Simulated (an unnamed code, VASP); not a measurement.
# MnS in two plane-wave programs

One calculation is typed for both programs; each brings its own data sets and cutoff. How far apart do they land? The start cell is built, not measured: As first built, before any earlier steps moved the atoms (in the runner's words): it takes the MnSe structure with some of its atoms replaced by other elements, volume scaled by an estimate. The cell is taken from a series of VASP runs on this material, whose earlier steps may have relaxed, scaled or displaced it; both programs get it as it stands.

Method: plane waves, with VASP 6.6.1 beside it; band structure at r2SCAN, DFT+U and single point at r2SCAN, DFT+U, in the unnamed code.

## Step 1: The starting structure

It takes space group Fm-3m (No. 225, cubic). Conventional cell: a = 5.250 Å, b = 5.250 Å, c = 5.250 Å, α = 90.00°, β = 90.00°, γ = 90.00°. Mn has 6 S at 2.62 Å nearest. S has 6 Mn at 2.62 Å nearest. As first built, before any earlier steps moved the atoms (in the runner's words): sites of the MnSe structure (space group 225) filled with other elements, volume scaled by an estimate. Farther neighbours and most contacts between anions are not listed.

## Step 2: unnamed code: band structure, r2SCAN, DFT+U

The unnamed code runs on its default PAW (the set named soft_2) files.

A single point gives forces, pressure and levels at one fixed geometry, so differences don't come from the geometry; what else differs is listed under the comparison.

input.yaml reads:

```yaml
crystal:
  lattice:
    - [0.0, 2.6248614302, 2.6248614302]
    - [2.6248614302, 0.0, 2.6248614302]
    - [2.6248614302, 2.6248614302, 0.0]
  atoms:
    - { symbol: Mn, position: [0.0, 0.0, 0.0], spin: 4.593 }
    - { symbol: S, position: [0.5, 0.5, 0.5], spin: 0.099 }
hamiltonian:
  xc: r2scan
  pseudopotentials: { kind: paw }
  hubbard: { sites: [{ species: Mn, l: d, u_eff: 2.0 }] }
magnetization:
  spin_polarized: true
kpoints:
  mp_grid: { grid: [7, 7, 7] }
  band_path:
    path:
      - [0.0, 0.0, 0.0]
      - [0.16667, 0.0, 0.16667]
      - [0.33333, 0.0, 0.33333]
      - [0.5, 0.0, 0.5]
      - [0.5, 0.08333, 0.58333]
      - [0.5, 0.18333, 0.68333]
      - [0.5, 0.25, 0.75]
      - [0.45, 0.3, 0.75]
      - [0.40833, 0.34167, 0.75]
      - [0.35, 0.35, 0.7]
      - [0.225, 0.225, 0.45]
      - [0.075, 0.075, 0.15]
      - [0.03333, 0.03333, 0.03333]
      - [0.23333, 0.23333, 0.23333]
      - [0.4, 0.4, 0.4]
      - [0.51667, 0.46667, 0.51667]
      - [0.55833, 0.38333, 0.55833]
      - [0.60833, 0.28333, 0.60833]
      - [0.60833, 0.25, 0.64167]
      - [0.55833, 0.25, 0.69167]
      - [0.51667, 0.25, 0.73333]
      - [0.5, 0.3, 0.7]
      - [0.5, 0.38333, 0.61667]
      - [0.5, 0.48333, 0.51667]
      - [0.475, 0.475, 0.55]
      - [0.425, 0.425, 0.65]
      - [0.38333, 0.38333, 0.73333]
      - [0.59167, 0.18333, 0.59167]
      - [0.55, 0.1, 0.55]
      - [0.5, 0.0, 0.5]
    npoints: 1
scf:
  occupations: { method: gaussian, width: 0.05 }
  n_extra_bands: 7
output:
  forces: true
  stress: true
  eigenvalues: true
```

Run with:

```sh
dft run input.yaml --threads 2 --pin off --max-ram 4608MiB --backend cpu --events-out ev --progress --plain --runs-dir out
```

Numbers of over 12 decimals in the logs are rounded to 6 here.

Log:

```text
Mn: projections on atomic orbitals take those of the free atom [Ne] 3s2 3p6 3d5 4s2, of charge +0.00 (hamiltonian.pseudopotentials.projection_atoms); the dataset's partial waves leave at most 9.0e-7 of an orbital's norm unspanned inside its sphere
S: projections on atomic orbitals take those of the free atom [Ne] 3s2 3p4, of charge +0.00 (hamiltonian.pseudopotentials.projection_atoms); the dataset's partial waves leave at most 1.6e-7 of an orbital's norm unspanned inside its sphere
scf.n_extra_bands = 7 over 11 filled bands (N_el = 21.0): the run solves 18 bands
Engine: dft, aarch64-unknown-linux-gnu
Pseudopotentials: kind: paw
Pseudopotential: Mn, paw, valence charge 15, recommended cutoff 500 eV (meta_gga), Mn.paw
Pseudopotential: S, paw, valence charge 6, recommended cutoff 500 eV (meta_gga), S.paw
Functional definition: r2SCAN
  parameter k0 = 0.174
  parameter k1 = 0.065
  parameter a1 = 4.9479
  exchange = r2scan_x(k0 = k0, k1 = k1, a1 = a1)
  correlation = r2scan_c
Crystal: 2 atoms, lattice volume = 36.170 Å³
Basis set: ecut = 500 eV, 941 PW (Γ), exchange–correlation on 120×120×120 points (64 copies of the dense FFT grid, shifted against one another)
Bands: 18, of which v1, the nominal top of the filled ones, is band 11 counted from 1 (10 counted from 0)
Symmetry: 48 space group operations
Space group: Fm-3m (ITA 225), of the structure as read, at distance tolerance 3.3e-5 Å
Magnetic group: BNS 225.116 (UNI 1618), of the structure as read, at distance tolerance 3.3e-5 Å
k-points: 20 of 343
Non-local potential: Mn, projectors of the file, l = 0: 3, l = 1: 2, l = 2: 3, l = 3: 1
Non-local potential: S, projectors of the file, l = 0: 2, l = 1: 2, l = 2: 2
PAW form: soft (Blöchl's): semilocal exchange-correlation on the pseudo side does not see the compensation charge
PAW frozen core: Mn, regenerated for the run's functional (the file was generated under x = pbe(κ = 0.804, μ = 0.219515), c = pbe(β = 0.066725))
PAW frozen core: S, regenerated for the run's functional (the file was generated under x = pbe(κ = 0.804, μ = 0.219515), c = pbe(β = 0.066725))
PAW one-centre angular grid: Mn, 590 points (default); XC on 160 Gauss nodes
PAW one-centre angular grid: S, 302 points (default); XC on 160 Gauss nodes
Initial density: superposition of atomic densities (chi_scale 0.1, normalization cell, long waves kept (reshape's long-wave potential 0.00 eV rms))
Starting moments: Σ|m| = 4.692 μB on 2 of 2 sites
Initial wavefunctions: pseudopotential atomic-orbital guess
Functional: x = r2scan, c = r2scan; τ floored in thin density (d = 2e-4 eV/Å³)
SCF iter   1: F=—  HF=-4810.884978 eV  |F-HF|=—  |Δ(HF+E_count)|=         —  Δρ=6.29e-2 (↑6.29e-2 ↓3.07e-2)  dr2=2.11e0  dr2_τ=2.48e-2  dr2_m=1.83e-1  M=4.983 μB ∫|m|=4.983 μB  β_m=1.00  ethr=3.10e-3  ⟨swp⟩=4.6  Hψ=3367  notcnv=0
preconditioner: auto → Kerker (q_TF=auto, 2.492 Å⁻¹)  [metal: Δε(μ)=0.043 eV  Ē_g=11.836 eV  σ=0.050 eV  W_gap=0.39  n_scr=14 (ndim 8)  ℏωp=22.3 eV  f_vac=0.000  D(μ)=0.62/eV (n_scr^D=0)]
spin=Collinear: Kerker preconditioning applied to the charge; magnetization (m = ρ↑ − ρ↓) channel mixes plain (no charge-response kernel on spin).
SCF iter   2: F=—  HF=-4811.099136 eV  |F-HF|=—  |Δ(HF+E_count)|=   2.14e-1  Δρ=2.85e-2 (↑2.85e-2 ↓1.51e-2)  dr2=5.35e-1  dr2_τ=1.05e-2  dr2_m=2.44e-2  M=5.000 μB ∫|m|=5.000 μB  β_m=1.00  ethr=3.10e-3  ⟨swp⟩=2.2  Hψ=1591  notcnv=0  defer=84  κ⁻¹=1.0e0(r=1)
preconditioner: auto → none  [insulator: Δε(μ)=0.682 eV  Ē_g=11.980 eV  σ=0.050 eV  W_gap=1.00  n_scr=14 (ndim 8)  ℏωp=22.3 eV  f_vac=0.000  D(μ)=0.00/eV (n_scr^D=0)  ε∞_Penn≈4.5]
SCF iter   3: F=—  HF=-4811.273188 eV  |F-HF|=—  |Δ(HF+E_count)|=   1.74e-1  Δρ=8.02e-3 (↑8.02e-3 ↓6.46e-3)  dr2=5.00e-2  dr2_τ=1.87e-3  dr2_m=2.61e-3  M=5.000 μB ∫|m|=5.000 μB  β_m=0.30  ethr=2.55e-3  ⟨swp⟩=2.7  Hψ=1135  notcnv=0  defer=84  κ⁻¹=1.5e-2(r=2)
SCF iter   4: F=—  HF=-4811.425231 eV  |F-HF|=—  |Δ(HF+E_count)|=   1.52e-1  Δρ=4.88e-3 (↑4.88e-3 ↓3.11e-3)  dr2=4.94e-3  dr2_τ=1.33e-4  dr2_m=2.55e-3  M=5.000 μB ∫|m|=5.000 μB  β_m=0.30  ethr=2.38e-4  ⟨swp⟩=2.5  Hψ=1451  notcnv=0  defer=84  κ⁻¹=1.1e-3(r=3)
SCF iter   5: F=—  HF=-4811.493684 eV  |F-HF|=—  |Δ(HF+E_count)|=   6.85e-2  Δρ=2.23e-3 (↑1.94e-3 ↓2.23e-3)  dr2=1.31e-4  dr2_τ=5.78e-5  dr2_m=1.40e-3  M=5.000 μB ∫|m|=5.000 μB  β_m=0.30  ethr=2.35e-5  ⟨swp⟩=2.0  Hψ=1272  notcnv=0  defer=84  κ⁻¹=3.9e-6(r=4)
SCF iter   6: F=—  HF=-4811.521953 eV  |F-HF|=—  |Δ(HF+E_count)|=   2.83e-2  Δρ=2.00e-3 (↑2.00e-3 ↓1.85e-3)  dr2=4.11e-4  dr2_τ=3.01e-5  dr2_m=1.10e-3  M=5.000 μB ∫|m|=5.000 μB  β_m=0.30  ethr=6.26e-7  ⟨swp⟩=2.3  Hψ=1240  notcnv=0  defer=84  κ⁻¹=2.2e-6(r=5)
SCF iter   7: F=—  HF=-4811.536090 eV  |F-HF|=—  |Δ(HF+E_count)|=   1.41e-2  Δρ=1.49e-3 (↑1.38e-3 ↓1.49e-3)  dr2=4.13e-5  dr2_τ=1.72e-5  dr2_m=6.76e-4  M=5.000 μB ∫|m|=5.000 μB  β_m=0.30  ethr=6.26e-7  ⟨swp⟩=2.0  Hψ=1210  notcnv=0  defer=84  κ⁻¹=7.4e-8(r=6)
SCF iter   8: F=—  HF=-4811.543270 eV  |F-HF|=—  |Δ(HF+E_count)|=   7.18e-3  Δρ=1.31e-3 (↑1.12e-3 ↓1.31e-3)  dr2=2.32e-4  dr2_τ=1.12e-5  dr2_m=4.59e-4  M=5.000 μB ∫|m|=5.000 μB  β_m=1.20  ethr=1.97e-7  ⟨swp⟩=2.0  Hψ=1136  notcnv=0  defer=84
Mixer restart at iter 8: flushing history
spin-set hold released at iteration 8 (site moments contracting): the magnetisation degrees of freedom join the quasi-Newton model from the next iteration; the mixer history was flushed
SCF iter   9: F=—  HF=-4811.548050 eV  |F-HF|=—  |Δ(HF+E_count)|=   4.78e-3  Δρ=3.06e-4 (↑3.06e-4 ↓2.61e-4)  dr2=9.05e-5  dr2_τ=3.52e-6  dr2_m=1.31e-5  M=5.000 μB ∫|m|=5.000 μB  β_m=1.20  ethr=1.97e-7  ⟨swp⟩=3.0  Hψ=1391  notcnv=0  defer=84  κ⁻¹=1.0e0(r=1)
SCF iter  10: F=—  HF=-4811.549890 eV  |F-HF|=—  |Δ(HF+E_count)|=   1.84e-3  Δρ=1.86e-4 (↑1.86e-4 ↓1.26e-4)  dr2=6.68e-6  dr2_τ=2.03e-7  dr2_m=4.42e-6  M=5.000 μB ∫|m|=5.000 μB  β_m=1.20  ethr=1.97e-7  ⟨swp⟩=2.0  Hψ=1056  notcnv=0  defer=84  κ⁻¹=2.0e-1(r=2)
SCF iter  11: F=—  HF=-4811.550318 eV  |F-HF|=—  |Δ(HF+E_count)|=   4.27e-4  Δρ=1.17e-4 (↑5.66e-5 ↓1.17e-4)  dr2=3.60e-6  dr2_τ=1.97e-7  dr2_m=3.88e-7  M=5.000 μB ∫|m|=5.000 μB  β_m=1.20  ethr=3.18e-8  ⟨swp⟩=2.1  Hψ=996  notcnv=0  defer=84  κ⁻¹=1.8e-2(r=3)
SCF iter  12: F=—  HF=-4811.550724 eV  |F-HF|=—  |Δ(HF+E_count)|=   4.06e-4  Δρ=6.43e-5 (↑4.71e-5 ↓6.43e-5)  dr2=1.41e-6  dr2_τ=7.68e-8  dr2_m=7.93e-8  M=5.000 μB ∫|m|=5.000 μB  β_m=1.20  ethr=1.72e-8  ⟨swp⟩=2.0  Hψ=1040  notcnv=0  defer=84  κ⁻¹=4.2e-3(r=4)
SCF iter  13: F=—  HF=-4811.550879 eV  |F-HF|=—  |Δ(HF+E_count)|=   1.55e-4  Δρ=1.36e-5 (↑1.36e-5 ↓7.32e-6)  dr2=6.34e-8  dr2_τ=1.33e-9  dr2_m=4.39e-9  M=5.000 μB ∫|m|=5.000 μB  β_m=1.20  ethr=4.76e-10  ⟨swp⟩=7.9  Hψ=3839  notcnv=0  κ⁻¹=6.9e-5(r=5)
SCF iter  14: F=—  HF=-4811.550880 eV  |F-HF|=—  |Δ(HF+E_count)|=   4.90e-7  Δρ=6.11e-6 (↑6.11e-6 ↓5.02e-6)  dr2=1.69e-8  dr2_τ=4.86e-10  dr2_m=1.68e-10  M=5.000 μB ∫|m|=5.000 μB  β_m=1.20  ethr=3.02e-10  ⟨swp⟩=3.5  Hψ=2262  notcnv=0  κ⁻¹=2.4e-5(r=6)
SCF iter  15: F=-4811.550880 eV  HF=-4811.550880 eV  |F-HF|=2.37e-8  |Δ(HF+E_count)|=   3.45e-7  Δρ=1.19e-6 (↑1.19e-6 ↓8.98e-7)  dr2=6.71e-10  dr2_τ=7.41e-12  dr2_m=2.01e-11  M=5.000 μB ∫|m|=5.000 μB  ethr=8.07e-11  ⟨swp⟩=3.5  Hψ=2278  notcnv=0
SCF 1 converged in 15 iterations: F = -4811.550880 eV  dr2 = 6.71e-10
  greatest PAW one-centre occupation: 1.005 electrons in one spin orbital (limit 2), on the Mn atom at site 0 (counted from 0), in its partial waves of l = 1
this state was not tested for a lower state beside it, because the mixer in use, unlike msr1, does not test its closes by its own steps (another_mixer; see scf.mixing.algorithm and scf.lower_state_search)
NSCF: frozen V_eff on 30 k-points
SCF converged after 15 iterations
Magnetization: 5.0000 μB (13.0000 up, 8.0000 down)
Absolute magnetization: 5.0000 μB (∫|ρ↑−ρ↓|, with the PAW one-centre terms)
Spin contamination: 0.0115 ħ² per cell (⟨S²⟩ above its minimum at these occupations)
Per-site moments (μB) at R_I (Å): [(4.535692, 1.082755), (0.132663, 1.082755)]
Free energy (F): -4811.550880 eV
Harris-Foulkes:  -4811.550880 eV  (|F-HF|=2.37e-8)
Internal energy: -4811.550880 eV  (E = F + TS)
E sigma→0 (E₀):  -4811.550880 eV
Fermi energy:    10.148667 eV
--- Per-component energies (eV) ---
  E_band       = -332.276592
  E_kinetic    = 405.019199
  E_local      = -2479.202188  (includes V_loc(G=0)·N_el)
  E_nonlocal   = 284.475483
  E_hartree    = 1015.917615
  E_xc         = -198.790614
  E_vxc        = -251.559598  (∫ρ·V_xc dr)
  E_hubbard    = 0.272836  (on-site DFT+U / exact-exchange correction)
  E_vhub       = -4.706653  (the Hubbard potential's part of the band-sum identity)
  E_paw        = -1928.669612  (= ΣΔE_a)
  E_vpaw       = -333.182570  (= ΣTr[D̂ρ^β])
  E_aug_tail   = -0.000004  (compensation charges beyond the density's cutoff)
  E_vtau       = 15.044812  (kinetic-family band-sum trace: ∫τ·v_τ [+ j·A + Jᵃ·Aᵃ] dr)
  E_ewald      = -1910.180786
  E_core_change = -0.392810  (= ΣΔE_core)
  E_smearing   = -0.000000  (= −TS)
  E_closure    = 0.000000  (closes the sum)
  Σ components = -4811.550880   (vs F -4811.550880, Δ=0.00e0)
--- Forces (eV/Å), atoms counted from 1 ---
  atom   1  Mn    -0.00000000     0.00000000     0.00000000
  atom   2  S      0.00000000    -0.00000000    -0.00000000
  max |Σ_I F_I| component: 3.02e-30 eV/Å
--- Stress (GPa, compression-positive) ---
        0.675150      -0.000000       0.000000
       -0.000000       0.675150       0.000000
        0.000000      -0.000000       0.675150
  P = ⅓ Tr σ = 0.6752 GPa (6.752 kbar)
--- Band table (eV; the first three rows and the last of 40) ---
  k-point 0 ↑: bands = [... 7 lower, 4.7906, 4.8723, 4.8723, 8.0543, 8.0543, 8.0543, 11.9176, 18.6781, ... 3 higher]
  k-point 1 ↑: bands = [... 7 lower, 4.6147, 4.8789, 4.8789, 7.0264, 8.3892, 8.3892, 13.0393, 17.4617, ... 3 higher]
  k-point 2 ↑: bands = [... 7 lower, 4.1681, 5.0514, 5.0514, 6.0630, 9.0576, 9.0576, 13.7376, 16.8858, ... 3 higher]
  k-point 19 ↓: bands = [... 7 lower, 6.3092, 12.2878, 12.7613, 12.9201, 13.1620, 13.3567, 16.0059, 17.8506, ... 3 higher]
Occupation matrices written to <dir>
```

Wall time 6.2 s (2 threads of Arm Neoverse V2, shared host); peak memory 0.43 GiB; 11 s of CPU time.

(Continued in part 2 of 2.)

[Lines on the potential files, build, host, timing and source positions are cut from VASP's logs without a mark.]

[Logs are printed without paths, hosts, clocks, repeated set-up lines and the standing remarks that a program may print on its own settings, such as how far it seeks lower states.]

[Hosts, paths, dates, database ids (printed as entryN), source tags and the programs' standing remarks are cut or masked in the printed files.]
